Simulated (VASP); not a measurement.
# ZnAg (Pm-3m) in VASP: relaxation of cell and atoms with PBE

Aim: the relaxation of cell and atoms of ZnAg with PBE.

All numbers are computed with VASP 6.6.1; they aren't measurements. Logs are shortened: lines on timing, memory, paths and dates and some standing lists are left out, and cuts for length are marked.

## (1) The cell of the first run

It takes space group Pm-3m (No. 221, cubic). The conventional cell has a = 3.183 Å, b = 3.183 Å, c = 3.183 Å, α = 90.00°, β = 90.00°, γ = 90.00°. Zn (site symmetry m-3m) has 8 Ag at 2.76 Å and 6 Zn at 3.18 Å within 3.6 Å. Ag (site symmetry m-3m) has 8 Zn at 2.76 Å and 6 Ag at 3.18 Å within 3.6 Å.

## (2) Relaxation of cell and atoms, PBE

INCAR reads:

```
ALGO     = Normal         # electronic algorithm
EDIFF    = 1E-6           # SCF threshold, eV
EDIFFG   = -0.001         # ionic threshold
ENCUT    = 600            # plane-wave cutoff, eV
GGA      = PE             # functional
IBRION   = 2              # ionic algorithm
ISIF     = 3              # what is computed and relaxed
ISMEAR   = -1             # smearing method
LASPH    = T              # aspherical terms in the spheres
LCHARG   = F              # write CHGCAR
LREAL    = F              # projectors in reciprocal space
LWAVE    = F              # write WAVECAR
NELM     = 100            # most SCF steps
NSW      = 80             # ionic steps
PREC     = Accurate       # precision mode
SIGMA    = 0.15           # smearing width, eV
```

KPOINTS reads:

```
k-points
0
Gamma
  14 14 14
```

POSCAR reads:

```
ZnAg
1.0
    3.1825055683      0.0000000000      0.0000000000
    0.0000000000      3.1825055683      0.0000000000
    0.0000000000      0.0000000000      3.1825055683
Zn Ag
1 1
Direct
    0.5000000000      0.5000000000      0.5000000000
    0.0000000000      0.0000000000      0.0000000000
```

Potentials or basis: VASP PAW PBE potentials, release 64 (Zn, Ag).

Command:

```console
$ cat potpaw_PBE.64/Zn/POTCAR potpaw_PBE.64/Ag/POTCAR > POTCAR
$ mpirun -np 1 vasp_std > vasp.out
```

OUTCAR:

```text
EDIFF = 1E-6
   EDIFFG = -0.001
   ENCUT = 600
   GGA = PE
   IBRION = 2
   ISIF = 3
   ISMEAR = -1
   LASPH = T
   LREAL = F
   NELM = 100
   NSW = 80
   PREC = Accurate

 ion  position               nearest neighbor table
   1  0.500  0.500  0.500-   2 2.76   2 2.76   2 2.76   2 2.76   2 2.76   2 2.76   2 2.76   2 2.76

   2  0.000  0.000  0.000-   1 2.76   1 2.76   1 2.76   1 2.76   1 2.76   1 2.76   1 2.76   1 2.76

  LATTYP: Found a simple cubic cell.
 ALAT       =     3.1825055683

  Lattice vectors:

 A1 = (   3.1825055683,   0.0000000000,   0.0000000000)
 A2 = (   0.0000000000,   3.1825055683,   0.0000000000)
 A3 = (   0.0000000000,   0.0000000000,   3.1825055683)

Analysis of symmetry for initial positions (statically):
=====================================================================
 Subroutine PRICEL returns:
 Original cell was already a primitive cell.

 Routine SETGRP: Setting up the symmetry group for a
 simple cubic supercell.

 Subroutine GETGRP returns: Found 48 space group operations
 (whereof 48 operations were pure point group operations)
 out of a pool of 48 trial point group operations.

The static configuration has the point symmetry O_h .

Analysis of symmetry for dynamics (positions and initial velocities):
=====================================================================
 Subroutine PRICEL returns:
 Original cell was already a primitive cell.

 Routine SETGRP: Setting up the symmetry group for a
 simple cubic supercell.

 Subroutine GETGRP returns: Found 48 space group operations
 (whereof 48 operations were pure point group operations)
 out of a pool of 48 trial point group operations.

The dynamic configuration has the point symmetry O_h .

 Subroutine INISYM returns: Found 48 space group operations
 (whereof 48 operations are pure point group operations),
 and found     1 'primitive' translations

----------------------------------------------------------------------------------------

                                     Primitive cell

  volume of cell :      32.2335

  direct lattice vectors                    reciprocal lattice vectors
     3.182505568  0.000000000  0.000000000     0.314217832  0.000000000  0.000000000
     0.000000000  3.182505568  0.000000000     0.000000000  0.314217832  0.000000000
     0.000000000  0.000000000  3.182505568     0.000000000  0.000000000  0.314217832

  length of vectors
     3.182505568  3.182505568  3.182505568     0.314217832  0.314217832  0.314217832

  position of ions in fractional coordinates (direct lattice)
     0.500000000  0.500000000  0.500000000
     0.000000000  0.000000000  0.000000000

  ion indices of the primitive-cell ions
   primitive index   ion index
                 1           1
                 2           2

----------------------------------------------------------------------------------------

 KPOINTS: k-points

Automatic generation of k-mesh.
 Grid dimensions read from file:
 generate k-points for:   14   14   14

 Generating k-lattice:

  Cartesian coordinates                     Fractional coordinates (reciprocal lattice)
     0.022444131  0.000000000  0.000000000     0.071428571  0.000000000  0.000000000
     0.000000000  0.022444131  0.000000000     0.000000000  0.071428571  0.000000000
     0.000000000  0.000000000  0.022444131     0.000000000  0.000000000  0.071428571

  Length of vectors
     0.022444131  0.022444131  0.022444131

  Shift w.r.t. Gamma in fractional coordinates (k-lattice)
     0.000000000  0.000000000  0.000000000

 Subroutine IBZKPT returns following result:
 ===========================================

 Found    120 irreducible k-points:

 Following reciprocal coordinates:
            Coordinates               Weight
  0.000000  0.000000  0.000000      1.000000
  0.071429  0.000000  0.000000      6.000000
  0.142857  0.000000  0.000000      6.000000
  0.214286  0.000000  0.000000      6.000000
  0.285714  0.000000  0.000000      6.000000
  0.357143  0.000000  0.000000      6.000000
[... 16 lines left out ...]
  0.285714  0.214286  0.000000     24.000000
  0.357143  0.214286  0.000000     24.000000
 [... further k-points ...]
   k-points           NKPTS =    120   k-points in BZ     NKDIM =    120   number of bands    NBANDS=     15
   number of dos      NEDOS =    301   number of ions     NIONS =      2
   total plane-waves  NPLWV =  21952
   dimension x,y,z NGX =    28 NGY =   28 NGZ =   28
   dimension x,y,z NGXF=    56 NGYF=   56 NGZF=   56
   ions per type =               1   1
   NGX,Y,Z   is equivalent  to a cutoff of  14.63, 14.63, 14.63 a.u.
   NGXF,Y,Z  is equivalent  to a cutoff of  29.25, 29.25, 29.25 a.u.
 SYSTEM =  unknown system
   PREC   = accura    normal or accurate (medium, high low for compatibility)
   ISTART =      0    job   : 0-new  1-cont  2-samecut
   ICHARG =      2    charge: 1-file 2-atom 10-const
   ISPIN  =      1    spin polarized calculation?
   LNONCOLLINEAR =      F non collinear calculations
   LSORBIT =      F    spin-orbit coupling
   LASPH  =      T    aspherical Exc in radial PAW
   ENCUT  =  600.0 eV  44.10 Ry    6.64 a.u.   6.36  6.36  6.36*2*pi/ulx,y,z
   NELM   =    100;   NELMIN=  2; NELMDL= -5     # of ELM steps
   EDIFF  = 0.1E-05   stopping-criterion for ELM
   LREAL  =      F    real-space projection
   EDIFFG = -.1E-02   stopping-criterion for IOM
   NSW    =     80    number of steps for IOM
   IBRION =      2    ionic relax: 0-MD 1-quasi-New 2-CG
   NFREE  =      1    steps in history (QN), initial steepest desc. (CG)
   ISIF   =      3    stress and relaxation
   ISYM   =      2    0-nonsym 1-usesym 2-fastsym
   POTIM  = 0.5000    time-step for ionic-motion
   TEBEG  =    0.0;   TEEND  =   0.0 temperature during run
   PSTRESS=    0.0 pullay stress
   NELECT =      23.0000    total number of electrons
   NUPDOWN=      -1.0000    fix difference up-down
   EMIN   =  10.00;   EMAX   =-10.00  energy-range for DOS
   EFERMI =   0.00;   METHOD = LEGACY
   ISMEAR =    -1;   SIGMA  =   0.15  broadening in eV -4-tet -1-fermi 0-gaus
   EFERMI_NEDOS =   21; number of points for ismear=-14 and -15
   IALGO  =     38    algorithm
   IMIX   =      4    mixing-type and parameters
     AMIX     =   0.40;   BMIX     =  1.00
     AMIX_MAG =   1.60;   BMIX_MAG =  1.00
  volume/ion in A,a.u.               =      16.12       108.76
  Fermi-wavevector in a.u.,A,eV,Ry     =   1.462901  2.764482 29.117547  2.140079
  Thomas-Fermi vector in A             =   2.579060
   LORBIT       =      0    0 simple, 1 ext, 2 COOP (PROOUT), +10 PAW based schemes
   GGA     = PE    functional components
   LHFCALC =     F    Hartree Fock is set to
   AEXX    =    0.0000 exact exchange contribution
   IVDW    =     0    specifies the selected vdW correction
   LEPSILON=     F    determine dielectric tensor
   LRPA    =     F    only Hartree local field effects (RPA)
 conjugate gradient relaxation of ions
 non-spin polarized calculation
  energy-cutoff  :      600.00
  volume of cell :       32.23
 maximum number of plane-waves:      1108
 NGX is ok and might be reduce to    28
   NGX = 13   NGY = 13   NGZ = 13

--------------------------------------- Ionic step        1  -------------------------------------------

 number of electron      22.9999979 magnetization

 Free energy of the ion-electron system (eV)
  ---------------------------------------------------
  ext. energy  EPLUGINS =         0.00000000
  ---------------------------------------------------
  free energy    TOTEN  =        -3.93581315 eV

  energy without entropy =       -3.89874029  energy(sigma->0) =       -3.91727672

------------------------ aborting loop because EDIFF is reached ----------------------------------------

  FORCE on cell =-STRESS in cart. coord.  units (eV):
  Direction    XX          YY          ZZ          XY          YZ          ZX
  --------------------------------------------------------------------------------------
  -------------------------------------------------------------------------------------
  Total        0.0395577      0.0395577      0.0395577      0.0000000      0.0000000     -0.0000000
  in kB        1.9662271      1.9662271      1.9662271      0.0000000      0.0000000     -0.0000000
  external PRESSURE =       1.9662271 kB  Pullay stress =       0.0000000 kB

 VOLUME and BASIS-vectors are now :
 -----------------------------------------------------------------------------
  energy-cutoff  :      600.00
  volume of cell :       32.23
      direct lattice vectors                 reciprocal lattice vectors
     3.182505568  0.000000000  0.000000000     0.314217832  0.000000000  0.000000000
     0.000000000  3.182505568  0.000000000     0.000000000  0.314217832  0.000000000
     0.000000000  0.000000000  3.182505568     0.000000000  0.000000000  0.314217832
[... 109 lines left out ...]
 POSITION                                       TOTAL-FORCE (eV/Angst)
 -----------------------------------------------------------------------------------
      1.59289      1.59289      1.59289        -0.000000      0.000000      0.000000
      0.00000      0.00000      0.00000         0.000000     -0.000000      0.000000
 -----------------------------------------------------------------------------------
    total drift:                                0.000000      0.000000      0.000000

  FREE ENERGIE OF THE ION-ELECTRON SYSTEM (eV)
  ---------------------------------------------------
  free  energy   TOTEN  =        -3.9358607796 eV

  energy  without entropy=       -3.8986620576  energy(sigma->0) =       -3.91726142

--------------------------------------- Ionic step        5  -------------------------------------------

 number of electron      22.9999978 magnetization

 Free energy of the ion-electron system (eV)
  ---------------------------------------------------
  ext. energy  EPLUGINS =         0.00000000
  ---------------------------------------------------
  free energy    TOTEN  =        -3.93586204 eV

  energy without entropy =       -3.89866849  energy(sigma->0) =       -3.91726527

 E-fermi :   6.0858     XC(G=0): -11.9109

 val. band max:        5.9863189612   @ k =   0.3571   0.2857   0.0714
 cond. band min:       6.1019428709   @ k =   0.5000   0.5000   0.2143
 fundamental gap:      0.1156239097
 Fermi energy:         6.0857723485

 k-point     1 :       0.0000    0.0000    0.0000
  band No.  band energies     occupation
      1      -3.1744      2.00000
      2      -1.7565      2.00000
      3      -1.7565      2.00000
      4      -1.2169      2.00000
      5      -1.2169      2.00000
      6      -1.2169      2.00000
      7       0.6634      2.00000
      8       0.6634      2.00000
      9       1.7551      2.00000
     10       1.7551      2.00000
     11       1.7551      2.00000
     12      11.3448      0.00000
     13      11.3448      0.00000
     14      11.3448      0.00000
     15      15.9843      0.00000
[... 397 lines left out ...]
 k-point    24 :       0.3571    0.2143    0.0000
  band No.  band energies     occupation
      1      -1.6349      2.00000
      2      -1.5153      2.00000
      3      -1.3435      2.00000
      4      -1.2891      2.00000
      5      -1.2097      2.00000
      6      -0.4669      2.00000
      7       0.6146      2.00000
      8       0.8892      2.00000
      9       1.2673      2.00000
     10       1.5368      2.00000
     11       1.6253      2.00000
     12       5.4896      1.96312
     13      10.0343      0.00000
     14      14.6516      0.00000
     15      15.0403      0.00000

 [... further k-points ...]
[... 5 lines left out ...]
  --------------------------------------------------------------------------------------
  -------------------------------------------------------------------------------------
  Total       -0.0013992     -0.0013992     -0.0013992     -0.0000000     -0.0000000      0.0000000
  in kB       -0.0693404     -0.0693404     -0.0693404     -0.0000000     -0.0000000      0.0000000
  external PRESSURE =      -0.0693404 kB  Pullay stress =       0.0000000 kB

 VOLUME and BASIS-vectors are now :
 -----------------------------------------------------------------------------
  energy-cutoff  :      600.00
  volume of cell :       32.33
      direct lattice vectors                 reciprocal lattice vectors
     3.185646614  0.000000000 -0.000000000     0.313908013  0.000000000  0.000000000
     0.000000000  3.185646614 -0.000000000    -0.000000000  0.313908013 -0.000000000
    -0.000000000  0.000000000  3.185646614     0.000000000  0.000000000  0.313908013

 POSITION                                       TOTAL-FORCE (eV/Angst)
 -----------------------------------------------------------------------------------
      1.59282      1.59282      1.59282        -0.000000      0.000000      0.000000
      0.00000      0.00000      0.00000         0.000000     -0.000000      0.000000
 -----------------------------------------------------------------------------------
    total drift:                                0.000000      0.000000      0.000000

  FREE ENERGIE OF THE ION-ELECTRON SYSTEM (eV)
  ---------------------------------------------------
  free  energy   TOTEN  =        -3.9358620441 eV

  energy  without entropy=       -3.8986684932  energy(sigma->0) =       -3.91726527

 reached required accuracy - stopping structural energy minimisation
```

Run time: 73 s. Hardware: 1 thread of Intel Xeon Platinum 8488C (Sapphire Rapids), shared host; peak memory 0.22 GiB.

Results:

```yaml
Free_energy: -3.9359 eV
Relaxed_volume: 16.16 Å³/atom
Relaxed_cell: a = 3.186 Å, b = 3.186 Å, c = 3.186 Å, α = 90.00°, β = 90.00°, γ = 90.00°
Space_group_after_relaxing_to_0.1_Å: Pm-3m (No. 221)
Energy_gained_by_relaxing: 0.0 meV/atom
Ionic_steps: 5
Pressure_after_relaxing: 0.0 GPa
Band_gap_on_the_k_mesh: zero (an odd number of electrons rules out a gap without spin polarisation)
```

Final structure:
```
CELL_PARAMETERS angstrom
3.18565 0.00000 0.00000
0.00000 3.18565 0.00000
0.00000 0.00000 3.18565
ATOMIC_POSITIONS crystal
Zn 0.50000 0.50000 0.50000
Ag 0.00000 0.00000 0.00000
```

Levels at points of the mesh, in eV from the Fermi level:
```tsv
k point	band 7	band 8	band 9	band 10	band 11	band 12	band 13	band 14	band 15
(0.00, 0.00, 0.00)	-5.42	-5.42	-4.33	-4.33	-4.33	5.26	5.26	5.26	9.90
(0.50, 0.00, 0.00)	-5.65	-5.13	-5.08	-5.08	-4.45	-2.64	10.24	10.24	10.80
(0.50, 0.50, 0.00)	-5.10	-4.52	-4.52	-3.98	-1.54	-1.54	1.23	2.10	10.58
(0.50, 0.50, 0.50)	-6.10	-6.10	-3.95	-3.95	1.54	4.04	4.04	4.04	4.58
```

The gap in the log of VASP goes by the Fermi energy; the results here count the filled bands.